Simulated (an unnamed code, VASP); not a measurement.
# Cross-check of Y (hcp) between VASP and the unnamed code

Wanted: the spread between two codes on one cell, functional and k mesh. The cell is taken from a series of runs on this material, whose earlier steps may have relaxed, scaled, displaced or heated it; both programs get it as it stands.

Program: the unnamed code. Level of theory: plane waves, with VASP 6.6.1 beside it; PBE0. Results are calculated unless marked as measured.

### 1. Starting point

The structure is hexagonal, space group P6_3/mmc (No. 194). The conventional cell has a = 3.657 Å, b = 3.657 Å, c = 5.687 Å, α = 90.00°, β = 90.00°, γ = 120.00°. Y has 12 Y at 3.54 to 3.66 Å nearest.

### 2. The unnamed code: single point, PBE0

The unnamed code runs on its default PAW (the set named soft_2) files.

A single point takes one fixed geometry, so differences don't come from the geometry; what else differs is listed under the comparison.

The input, input.yaml:

```yaml
crystal:
  lattice:
    - [3.6568723573, 0.0, 0.0]
    - [-1.8284361786, 3.1669443598, 0.0]
    - [0.0, 0.0, 5.6867818931]
  atoms:
    - { symbol: "Y", position: [0.3333333333, 0.6666666667, 0.25] }
    - { symbol: "Y", position: [0.6666666667, 0.3333333333, 0.75] }
basis:
  ecutwfc: 420
  xc_grid: 2
hamiltonian:
  xc: pbe0
kpoints:
  mp_grid: { grid: [7, 7, 4] }
scf:
  occupations: { method: fermi_dirac, width: 0.05 }
  max_iter: 150
output:
  forces: true
  stress: true
checkpoint:
  write: "../pbe0.run"
  compress: false
  write_wavefunctions: false
  write_every: 100000
```

Started as:

```sh
$ dft run input.yaml --threads 4 --pin off --max-ram 9420MiB --backend cpu --events-out ev --progress --plain --runs-dir out
```

Numbers of over 12 decimals in the logs are rounded to 6 here.

The program printed:

```text
Warning: output.stress: scf.convergence.dr2_threshold = 1e-7 eV (the SCF's general default) is looser than the 2e-10 eV advised for a printed stress (1e-10 eV for each atom of the cell: 2). What an SCF threshold leaves in a stress goes as its square root, and in the free energy as the threshold itself, and one threshold admits the most on a small cell: [figures from the program's tests cut] Set scf.convergence.dr2_threshold to 2e-10 eV or tighter. The threshold is an SCF's pass mark: one that does not reach it within its budget of iterations ends unconverged, or closes short of it on a stop that the run arms, and scf.convergence.dr2_threshold's page says what that costs each kind of run
Warning: output.stress: scf.exx.energy_threshold = 1e-6 eV is looser than the 2e-8 eV advised for a stress under a hybrid functional (1e-8 eV for each atom of the cell: 2). Every SCF of the exchange loop can meet its threshold on dr2 while the loop round them stops early: no threshold on dr2 bounds what that leaves in the stress. Set scf.exx.energy_threshold to 2e-8 eV or tighter. The threshold is the loop's pass mark: a loop that does not reach it within its budget of cycles ends unconverged, and scf.exx.energy_threshold's page has the law
Engine: dft, aarch64-unknown-linux-gnu
Pseudopotentials: kind: paw
Pseudopotential: Y, paw, valence charge 11, recommended cutoff 420 eV (normal), Y.paw
Functional definition: PBE0
  parameter a = 0.25
  parameter kappa = 0.804
  parameter beta = 0.066725
  exchange = (1 - a)*pbe_x(kappa = kappa, mu = beta*pi^2/3) + a*exact_x
  correlation = pbe_c(beta = beta)
Crystal: 2 atoms, lattice volume = 65.859 Å³
Basis set: ecut = 420 eV, 1267 PW (Γ), exchange–correlation on 50×50×80 points (8 copies of the dense FFT grid, shifted against one another)
Bands: 15, of which v1, the nominal top of the filled ones, is band 11 counted from 1 (10 counted from 0)
Symmetry: 24 space group operations
Space group: P63/mmc (ITA 194), of the structure as read, at distance tolerance 4.0e-5 Å
k-points: 24 of 196
Non-local potential: Y, projectors of the file, l = 0: 3, l = 1: 2, l = 2: 2, l = 3: 1
PAW form: soft (Blöchl's): semilocal exchange-correlation on the pseudo side does not see the compensation charge
PAW frozen core: Y, regenerated for the run's functional, and the local potential with it (the file was generated under x = pbe(κ = 0.804, μ = 0.219515), c = pbe(β = 0.066725))
PAW one-centre angular grid: Y, 590 points (default); XC on 64 Gauss nodes
Initial density: superposition of atomic densities (neutral atoms: chi_scale 0, normalization atom), corrected by the library's trained network
Initial wavefunctions: pseudopotential atomic-orbital guess
Functional: x = pbe(κ = 0.804, μ = 0.219515), c = pbe(β = 0.066725), warm-up for x = 0.75 pbe(κ = 0.804, μ = 0.219515) + 0.25 exact, c = pbe(β = 0.066725)
SCF iter   1: F=—  HF=-7697.359984 eV  |F-HF|=—  |Δ(HF+E_count)|=         —  Δρ=1.97e-3  dr2=2.89e-3  ethr=1.77e-3  ⟨swp⟩=5.1  Hψ=1446  notcnv=0
preconditioner: auto → Kerker (q_TF=auto, 2.273 Å⁻¹)  [metal: Δε(μ)=0.057 eV  Ē_g=2.549 eV  σ=0.050 eV  W_gap=0.28  n_scr=22 (ndim 8)  ℏωp=11.2 eV  f_vac=0.000  D(μ)=3.44/eV (n_scr^D=34)]
SCF iter   2: F=—  HF=-7697.360578 eV  |F-HF|=—  |Δ(HF+E_count)|=   5.94e-4  Δρ=1.28e-3  dr2=1.34e-3  ethr=1.32e-5  ⟨swp⟩=3.0  Hψ=788  notcnv=0
iter 3 solved again at ethr=1.48e-7 eV; its pass at ethr=6.11e-6 eV (dr2=3.25e-5 eV) is discarded
SCF iter   3: F=—  HF=-7697.360674 eV  |F-HF|=—  |Δ(HF+E_count)|=   9.54e-5  Δρ=2.92e-4  dr2=3.42e-5  ethr=1.48e-7  ⟨swp⟩=3.3  Hψ=1608  notcnv=0
SCF iter   4: F=—  HF=-7697.360671 eV  |F-HF|=—  |Δ(HF+E_count)|=   2.31e-6  Δρ=1.37e-4  dr2=1.13e-5  ethr=1.48e-7  ⟨swp⟩=3.0  Hψ=913  notcnv=0
SCF iter   5: F=—  HF=-7697.360668 eV  |F-HF|=—  |Δ(HF+E_count)|=   2.91e-6  Δρ=4.44e-5  dr2=1.08e-6  ethr=5.14e-8  ⟨swp⟩=2.8  Hψ=689  notcnv=0
SCF iter   6: F=—  HF=-7697.360668 eV  |F-HF|=—  |Δ(HF+E_count)|=   2.16e-7  Δρ=2.73e-6  dr2=4.82e-9  ethr=4.92e-9  ⟨swp⟩=3.1  Hψ=865  notcnv=0
SCF iter   7: F=-7697.360668 eV  HF=-7697.360668 eV  |F-HF|=6.73e-11  |Δ(HF+E_count)|=   3.14e-9  Δρ=6.41e-7  dr2=1.92e-10  ethr=2.19e-11  ⟨swp⟩=4.8  Hψ=862  notcnv=0
SCF 1 converged in 7 iterations: F = -7697.360668 eV  dr2 = 1.92e-10
  greatest PAW one-centre occupation: 0.994 electrons in one spin orbital (limit 2), on the Y atom at site 1 (counted from 0), in its partial waves of l = 0
Initial density: handed on by an earlier stage of this run
Initial wavefunctions: those handed on with the density
Functional: x = 0.75 pbe(κ = 0.804, μ = 0.219515) + 0.25 exact, c = pbe(β = 0.066725)
Frozen-core exchange: fock
iter 1 solved again at ethr=8.38e-5 eV; its pass at ethr=1.00e-1 eV (dr2=1.84e-2 eV) is discarded
SCF iter   1: F=—  HF=-7701.528792 eV  |F-HF|=—  |Δ(HF+E_count)|=         —  Δρ=4.39e-3  dr2=2.78e-2  ethr=8.38e-5  ⟨swp⟩=4.0  Hψ=1691  notcnv=0
preconditioner: auto → none  [insulator: Δε(μ)=0.268 eV  Ē_g=3.828 eV  σ=0.050 eV  W_gap=0.82  n_scr=22 (ndim 8)  ℏωp=11.2 eV  f_vac=0.000  D(μ)=0.84/eV (n_scr^D=2)]
[...]
SCF 2 converged in 6 iterations: F = -7701.519148 eV  dr2 = 2.99e-9
  greatest PAW one-centre occupation: 0.995 electrons in one spin orbital (limit 2), on the Y atom at site 1 (counted from 0), in its partial waves of l = 0
hybrid outer 1: dexx = +2.415e-2 eV, tail = 1.41e-2 eV
Frozen-core exchange: fock
[...]
preconditioner: auto → none  [insulator: Δε(μ)=0.415 eV  Ē_g=3.842 eV  σ=0.050 eV  W_gap=0.84  n_scr=22 (ndim 8)  ℏωp=11.2 eV  f_vac=0.000  D(μ)=0.70/eV (n_scr^D=2)]
[...]
SCF iter   3: F=-7701.550981 eV  HF=-7701.551010 eV  |F-HF|=2.96e-5  |Δ(HF+E_count)|=   2.26e-3  Δρ=3.14e-4  dr2=1.72e-4  ethr=5.01e-8  ⟨swp⟩=5.2  Hψ=1127  notcnv=0
SCF 3 stopped early in 3 iterations: F = -7701.550981 eV  dr2 = 1.72e-4
hybrid outer 2: dexx = +3.097e-3 eV, tail = 1.54e-3 eV, Δε = 1.98e-1 eV (about 3.52e-2 eV left of the loop's levels)
Frozen-core exchange: fock
SCF iter   1: F=—  HF=-7701.551212 eV  |F-HF|=—  |Δ(HF+E_count)|=         —  Δρ=1.19e-4  dr2=3.04e-5  ethr=7.87e-6  ⟨swp⟩=2.9  Hψ=757  notcnv=0
preconditioner: auto → none  [insulator: Δε(μ)=0.433 eV  Ē_g=3.846 eV  σ=0.050 eV  W_gap=0.84  n_scr=22 (ndim 8)  ℏωp=11.2 eV  f_vac=0.000  D(μ)=0.69/eV (n_scr^D=2)]
SCF iter   2: F=—  HF=-7701.551210 eV  |F-HF|=—  |Δ(HF+E_count)|=   2.11e-6  Δρ=3.99e-5  dr2=2.05e-5  ethr=4.44e-8  ⟨swp⟩=3.6  Hψ=729  notcnv=0
SCF iter   3: F=—  HF=-7701.551349 eV  |F-HF|=—  |Δ(HF+E_count)|=   1.39e-4  Δρ=3.65e-5  dr2=4.76e-6  ethr=2.32e-9  ⟨swp⟩=4.3  Hψ=1067  notcnv=0
SCF iter   4: F=—  HF=-7701.551348 eV  |F-HF|=—  |Δ(HF+E_count)|=   3.61e-7  Δρ=2.06e-5  dr2=3.63e-6  ethr=2.32e-9  ⟨swp⟩=3.0  Hψ=710  notcnv=0
SCF iter   5: F=—  HF=-7701.551358 eV  |F-HF|=—  |Δ(HF+E_count)|=   9.92e-6  Δρ=1.63e-5  dr2=1.07e-6  ethr=5.60e-10  ⟨swp⟩=4.2  Hψ=1085  notcnv=0
Mixer restart at iter 5: flushing history
SCF iter   6: F=—  HF=-7701.551360 eV  |F-HF|=—  |Δ(HF+E_count)|=   2.17e-6  Δρ=9.51e-6  dr2=2.70e-7  ethr=5.60e-10  ⟨swp⟩=3.5  Hψ=736  notcnv=0
SCF iter   7: F=—  HF=-7701.551361 eV  |F-HF|=—  |Δ(HF+E_count)|=   4.61e-7  Δρ=5.19e-6  dr2=5.98e-8  ethr=3.60e-10  ⟨swp⟩=3.5  Hψ=740  notcnv=0
SCF iter   8: F=-7701.551361 eV  HF=-7701.551361 eV  |F-HF|=3.18e-11  |Δ(HF+E_count)|=   1.27e-7  Δρ=4.25e-7  dr2=2.51e-10  ethr=8.80e-11  ⟨swp⟩=3.8  Hψ=853  notcnv=0
SCF 4 converged in 8 iterations: F = -7701.551361 eV  dr2 = 2.51e-10
  Residual-converged pass: ⟨swp⟩=3.0  Hψ=735  notcnv=0  max |occ|·‖R‖ = 2.4e-6 eV (tolerance 2.4e-6 eV)  dr2=2.45e-10  dr2_onsite=1.69e-12  max |Δocc| = 3.9e-12
hybrid outer 3: dexx = +1.316e-4 eV, tail = 1.33e-8 eV, Δε = 1.09e-2 eV (about 9.66e-5 eV left of the loop's levels)
hybrid SCF converged: 3 outer / 17 inner (+7 warm-up), last move |dexx| = 1.32e-4 eV, tail = 1.33e-8 eV
Stability not checked: this state was not tested for a lower state beside it, because the functional holds exact exchange (a hybrid, or Hartree-Fock), whose exchange loop this test does not read (fock_operator; see scf.lower_state_search)
Free energy (F): -7701.551361 eV
Frozen-core exchange: fock
Harris-Foulkes:  -7701.551361 eV  (|F-HF|=3.18e-11)
Internal energy: -7701.545438 eV  (E = F + TS)
E sigma→0 (E₀):  -7701.548399 eV
Entropy (-TS):   -0.005923 eV (-2.961 meV/atom)
Fermi energy:    9.388092 eV
--- Per-component energies (eV) ---
  E_band       = -291.430709
  E_kinetic    = 606.503370
  E_local      = -1223.753157  (includes V_loc(G=0)·N_el)
  E_nonlocal   = 99.569600
  E_hartree    = 386.019825
  E_xc         = -266.287429
  E_vxc        = -305.568092  (∫ρ·V_xc dr)
  E_exx        = -61.604037  (= α·E_x^exact, valence–valence)
  E_paw        = -5671.798885  (= ΣΔE_a)
  E_vpaw       = -117.013377  (= ΣTr[D̂ρ^β])
  E_aug_tail   = 0.000007  (compensation charges beyond the density's cutoff)
  E_ewald      = -1569.460661
  E_core_change = -0.734071  (= ΣΔE_core)
  E_smearing   = -0.005923  (= −TS)
  E_closure    = -0.000001  (closes the sum)
  Σ components = -7701.551361   (vs F -7701.551361, Δ=-9.09e-13)
--- Forces (eV/Å), atoms counted from 1 ---
  atom   1  Y      0.00000000     0.00000000     0.00000000
  atom   2  Y     -0.00000000    -0.00000000     0.00000000
  max |Σ_I F_I| component: 1.85e-17 eV/Å
--- Stress (GPa, compression-positive) ---
        1.151208      -0.000000       0.000000
       -0.000000       1.151208       0.000000
        0.000000       0.000000       0.316986
  P = ⅓ Tr σ = 0.8731 GPa (8.731 kbar)
--- Band table (eV; the first three rows and the last of 24) ---
  k-point 0: bands = [... 7 lower, -15.3905, 3.3261, 6.8675, 10.4195, 12.0307, 12.0307]
  k-point 1: bands = [... 7 lower, -15.4539, 3.7956, 6.3670, 10.3895, 11.8714, 11.8714]
  k-point 2: bands = [... 7 lower, -15.4878, 5.0227, 5.0227, 11.0166, 11.0166, 11.9392]
  k-point 23: bands = [... 7 lower, -15.5044, 8.0689, 8.0689, 9.6480, 9.6480, 10.1001]
  guard bands above this table: 2 of the run's 15 bands. The solve was not asked for them (output.publish_guard_bands: true or output.eigenvalues: true publishes all)
```

Wall time 81 s (4 threads of Arm Neoverse V2, overloaded host).

The run ends at a pressure of 0.87 GPa.

### 3. VASP: single point, PBE0

The same cell, functional, mesh and smearing now go to VASP, with its own data sets.

Lines of VASP's logs that name or quote its potential files are left out.

The run reads the wave functions of an earlier VASP run, which isn't shown here.

The input, INCAR:

```
SYSTEM = Y
PREC = Accurate
ENCUT = 400
EDIFF = 1E-06
NELM = 100
ISMEAR = -1
SIGMA = 0.05
LREAL = .FALSE.
ALGO = Normal
LHFCALC = .TRUE.
AEXX = 0.25
GGA = PE
LASPH = .TRUE.
NBANDS = 17
PRECFOCK = Fast
LORBIT = 11
LWAVE = .FALSE.
LCHARG = .FALSE.
KPAR = 8
ISIF = 2
```

The input, POSCAR:

```
Y
1.0
    3.6568723573      0.0000000000      0.0000000000
   -1.8284361786      3.1669443598      0.0000000000
    0.0000000000      0.0000000000      5.6867818931
Y
2
Direct
    0.3333333333      0.6666666667      0.2500000000
    0.6666666667      0.3333333333      0.7500000000
```

The input, KPOINTS:

```
Automatic mesh
0
Gamma
7 7 4
0 0 0
```

The projector-augmented-wave data sets are Y_sv (PBE family, release 64).

Started as:

```sh
$ mpirun -np 8 vasp_std
```

The program printed:

```text
[banner, memory and clock lines left out]
running    8 mpi-ranks, on    1 nodes
 distrk:  each k-point on    1 cores,    8 groups
 distr:  one band on    1 cores,    1 groups

 POSCAR found type information on POSCAR Y
 POSCAR found :  1 types and       2 ions
|                                                                             |
|           W    W    AA    RRRRR   N    N  II  N    N   GGGG   !!!           |
|           W    W   A  A   R    R  NN   N  II  NN   N  G    G  !!!           |
|           W    W  A    A  R    R  N N  N  II  N N  N  G       !!!           |
|           W WW W  AAAAAA  RRRRR   N  N N  II  N  N N  G  GGG   !            |
|           WW  WW  A    A  R   R   N   NN  II  N   NN  G    G                |
|           W    W  A    A  R    R  N    N  II  N    N   GGGG   !!!           |
|                                                                             |
|     For optimal performance we recommend to set                             |
|       NCORE = 2 up to number-of-cores-per-socket                            |
|     NCORE specifies how many cores store one orbital (NPAR=cpu/NCORE).      |
|     This setting can greatly improve the performance of VASP for DFT.       |
|     The default, NCORE=1 might be grossly inefficient on modern             |
|     multi-core architectures or massively parallel machines. Do your        |
|     Unfortunately you need to use the default for GW and RPA                |
|     calculations (for HF NCORE is supported but not extensively tested      |
|     yet).                                                                   |
|                                                                             |

 LDA part: xc-table for (Slater+PW92), standard interpolation
 found WAVECAR, reading the header
 POSCAR, INCAR and KPOINTS ok, starting setup
 FFT: planning ... GRIDC
 FFT: planning ... GRID_SOFT
 FFT: planning ... GRID
 reading WAVECAR
 the WAVECAR file was read successfully
 initial charge from wavefunction
 entering main loop
       N       E                     dE             d eps       ncg     rms          rms(c)
DAV:   1    -0.161299991226E+02   -0.16130E+02   -0.76138E-01  1042   0.305E+00    0.211E+00
DAV:   2    -0.161564505145E+02   -0.26451E-01   -0.50665E-02   955   0.833E-01    0.263E+00
DAV:   3    -0.161540991530E+02    0.23514E-02   -0.86279E-03  1028   0.496E-01    0.209E+00
DAV:   4    -0.161530644372E+02    0.10347E-02   -0.33843E-03  1185   0.287E-01    0.146E+00
DAV:   5    -0.161528299954E+02    0.23444E-03   -0.10658E-03  1331   0.129E-01    0.907E-01
DAV:   6    -0.161527823325E+02    0.47663E-04   -0.27887E-04  1399   0.596E-02    0.550E-01
DAV:   7    -0.161527713841E+02    0.10948E-04   -0.65323E-05  1053   0.302E-02    0.323E-01
DAV:   8    -0.161527693766E+02    0.20075E-05   -0.17304E-05   999   0.210E-02    0.187E-01
DAV:   9    -0.161527697720E+02   -0.39544E-06   -0.47699E-06   744   0.145E-02
   1 F= -.16152770E+02 E0= -.16149834E+02  d E =-.587218E-02
```

Hardware: 8 MPI ranks of Intel Xeon Platinum 8488C (Sapphire Rapids), shared host.

OUTCAR, selected parts (step 3):

```text
ion  position               nearest neighbor table
   1  0.333  0.667  0.250-   2 3.54   2 3.54   2 3.54   2 3.54   2 3.54   2 3.54
   2  0.667  0.333  0.750-   1 3.54   1 3.54   1 3.54   1 3.54   1 3.54   1 3.54

  LATTYP: Found a hexagonal cell.
 ALAT       =     3.6568723573
 C/A-ratio  =     1.5550944461

 Subroutine GETGRP returns: Found 24 space group operations
 (whereof 12 operations were pure point group operations)

The static configuration has the point symmetry D_3d.
 The point group associated with its full space group is D_6h.

 Found     24 irreducible k-points:

   k-points           NKPTS =     24   k-points in BZ     NKDIM =    196   number of bands    NBANDS=     17

   dimension x,y,z NGX =    24 NGY =   24 NGZ =   40
   dimension x,y,z NGXF=    48 NGYF=   48 NGZF=   80

   ENCUT  =  400.0 eV  29.40 Ry    5.42 a.u.   5.96  5.96  9.27*2*pi/ulx,y,z

   NELECT =      22.0000    total number of electrons

 k-points in reciprocal lattice and weights: Automatic mesh
   0.00000000  0.00000000  0.00000000       0.005
   0.14285714  0.00000000  0.00000000       0.031
   0.28571429  0.00000000  0.00000000       0.031
   0.42857143 -0.00000000  0.00000000       0.031
   0.14285714  0.14285714  0.00000000       0.031
   0.28571429  0.14285714  0.00000000       0.061
   0.42857143  0.14285714  0.00000000       0.031
   0.28571429  0.28571429  0.00000000       0.031
   0.00000000  0.00000000  0.25000000       0.010
[...]
0.42857143  0.14285714  0.50000000       0.031
   0.28571429  0.28571429  0.50000000       0.031

  exchange ACFDT corr.  =         0.00000000  see jH, gK, PRB 81, 115126

 average (electrostatic) potential at core
       1 -33.0757       2 -33.0757

 E-fermi :   3.0981

 k-point     1 :       0.0000    0.0000    0.0000
  band No.  band energies     occupation
    ...
      6     -21.7938      2.00000
      7     -21.7938      2.00000
      8     -21.7448      2.00000
      9      -3.0545      2.00000
     10       0.5240      2.00000
     11       4.0945      0.00000
     12       5.7151      0.00000
     13       5.7151      0.00000
     14       6.1372      0.00000
     15       6.3943      0.00000
    ...

 k-point     2 :       0.1429    0.0000    0.0000
  band No.  band energies     occupation
    ...
      6     -21.8735      2.00000
      7     -21.8025      2.00000
      8     -21.7638      2.00000
      9      -2.5692      2.00000
     10       0.9536      2.00000
     11       3.6093      0.00007
     12       4.8121      0.00000
     13       5.8846      0.00000
     14       6.1263      0.00000
     15       6.3088      0.00000
    ...

 k-point     3 :       0.2857    0.0000    0.0000
  band No.  band energies     occupation
    ...
      7     -21.8253      2.00000
      8     -21.8198      2.00000
      9      -1.2887      2.00000
     10       1.7027      2.00000
     11       2.3519      2.00000
     12       3.6050      0.00008
     13       5.3399      0.00000
     14       5.6075      0.00000
     15       5.7916      0.00000
     16       7.2993      0.00000
    ...

  Total        0.3731072      0.3731072      0.0356334      0.0000000      0.0000000     -0.0000000
  in kB        9.0766882      9.0766882      0.8668633      0.0000000      0.0000000     -0.0000000
  external PRESSURE =       6.3400799 kB  Pullay stress =       0.0000000 kB

  energy-cutoff  :      400.00
  volume of cell :       65.86
      direct lattice vectors                 reciprocal lattice vectors
     3.656872357  0.000000000  0.000000000     0.273457726  0.157880892  0.000000000
    -1.828436179  3.166944360  0.000000000     0.000000000  0.315761784  0.000000000
     0.000000000  0.000000000  5.686781893     0.000000000  0.000000000  0.175846378

 POSITION                                       TOTAL-FORCE (eV/Angst)
 -----------------------------------------------------------------------------------
     -0.00000      2.11130      1.42170         0.000000      0.000000     -0.000000
      1.82844      1.05565      4.26509        -0.000000     -0.000000      0.000000
 -----------------------------------------------------------------------------------
    total drift:                                0.000000     -0.000000      0.000000

  FREE ENERGIE OF THE ION-ELECTRON SYSTEM (eV)
  ---------------------------------------------------
  free  energy   TOTEN  =       -16.1527697720 eV

  energy  without entropy=      -16.1468975882  energy(sigma->0) =      -16.14983368

 total charge
# of ion       s       p       d       f       tot
--------------------------------------------------
    1        2.269   6.264   0.836   0.007   9.375
    2        2.269   6.264   0.836   0.007   9.375
--------------------------------------------------
tot          4.539  12.527   1.671   0.013  18.750

[... 3 further parts left out ...]
```

The k-mesh is coarse for a metal.

The run ends at a pressure of 0.63 GPa.

### 4. Comparison

Known differences besides the potentials themselves: exact exchange at q = 0 is treated differently, which shows on coarse meshes; VASP keeps PBE cores, the unnamed code makes them for the functional; the cutoff is 420 eV in the unnamed code and 400 eV in VASP; VASP takes a coarser grid for exact exchange (PRECFOCK = Fast). Total energies have different zeros and are not compared.

The two programs side by side:

```
      quantity  unnamed  VASP  difference
pressure (GPa)    0.87  0.63       +0.24
```

### 5. Results

| Item | Value |
| --- | --- |
| difference in pressure (single point, PBE0) | 0.24 GPa |

**Reading.** The difference in pressure is 0.24 GPa (single point, PBE0), within the 1 GPa picked in this series as the mark of a large difference. Such differences can come from data sets, numerical settings and the points named under the comparisons, not from the functional's error against experiment.

[Lines on the potential files, build, host, timing and source positions are cut from VASP's logs without a mark.]

[Logs are printed without paths, hosts, clocks, repeated set-up lines and the standing remarks that a program may print on its own settings, such as how far it seeks lower states.]

[Hosts, paths, dates, database ids (printed as entryN), source tags and the programs' standing remarks are cut or masked in the printed files.]

[VASP runs that did not converge can be left out without a line of their own.]
